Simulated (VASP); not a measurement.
## B4C: gap on the k-mesh against volume scale, fitted and tested on a withheld row

System: B4C, 12 B and 3 C in the cell, space group R-3m. From the study “B4C with r2SCAN: from relaxation to properties”.

Method: r2SCAN; plane waves and PAW (B, C) (VASP 6.6.1). Settings shared by all rows: PAW datasets (B, C), PAW release PBE 64, 4×4×4 k-mesh, ENCUT 520 eV, ISMEAR 0, SIGMA 0.05 eV. Semilocal functionals usually underestimate gaps. No search among competing phases was made, and a listed structure need not be the one stable at ambient conditions. All values are for a static lattice at zero temperature.

Results; the value marked ? is withheld:

```csv
volume scale,gap on the k-mesh (eV)
0.94,1.9117
0.96,1.8832
0.98,1.8558
1,1.8290
1.02,?
1.04,1.7777
1.06,1.7532
```

Fit the rows given and predict the gap on the k-mesh at volume scale = 1.02.

**Law.** While the same band edges bound the gap, it moves smoothly with the deformation; a parabola in u = ln(V/1) holds the slope and its change. In symbols, E_g = c0 + c1 u + c2 u², with gap on the k-mesh in eV.

**Fit.** Least squares on 6 rows gives c0 = 1.82899, c1 = -1.31812 and c2 = 0.294004.

```csv
volume scale,u,computed,fit,computed − fit
0.94,-0.061875,1.9117,1.91167,0.00003
0.96,-0.040822,1.8832,1.88329,-0.00009
0.98,-0.020203,1.8558,1.85574,0.00006
1,0,1.8290,1.82899,0.00001
1.04,0.039221,1.7777,1.77774,-0.00004
1.06,0.058269,1.7532,1.75318,0.00002
```

The slope at u = 0 is -1.32 eV per unit of ln V, the volume deformation potential of the gap.

**Prediction.** At volume scale = 1.02, u = 0.019803, so the law predicts 1.80300 eV. The computed value is 1.8029 eV, 0.00010 below the prediction (under 0.1 % of it). The row lies between fitted rows, so this is an interpolation. The miss is 2.1 times the rms residual of the fit, 0.00005.

Measured cost of this study's runs, whether or not they are used above (VASP, SCF, r2SCAN, B4C, 15 atoms, k-mesh 4×4×4, cutoff 520 eV): 7 runs, 96 s to 2 min each, on 8 MPI ranks of AMD EPYC 7R43 (Zen 3), shared host.

[Lines on the potential files, build, host, timing and source positions are cut from VASP's logs without a mark.]

[Logs are printed without paths, hosts, clocks, repeated set-up lines and the standing remarks that a program may print on its own settings, such as how far it seeks lower states.]

[Hosts, paths, dates, database ids (printed as entryN), source tags and the programs' standing remarks are cut or masked in the printed files.]

[A measured line is paired with the nearest computed mode of its activity, which favours agreement.]

[In band tables of VASP the shares of atoms and orbitals are scaled to a sum of 1 inside the atoms' spheres.]
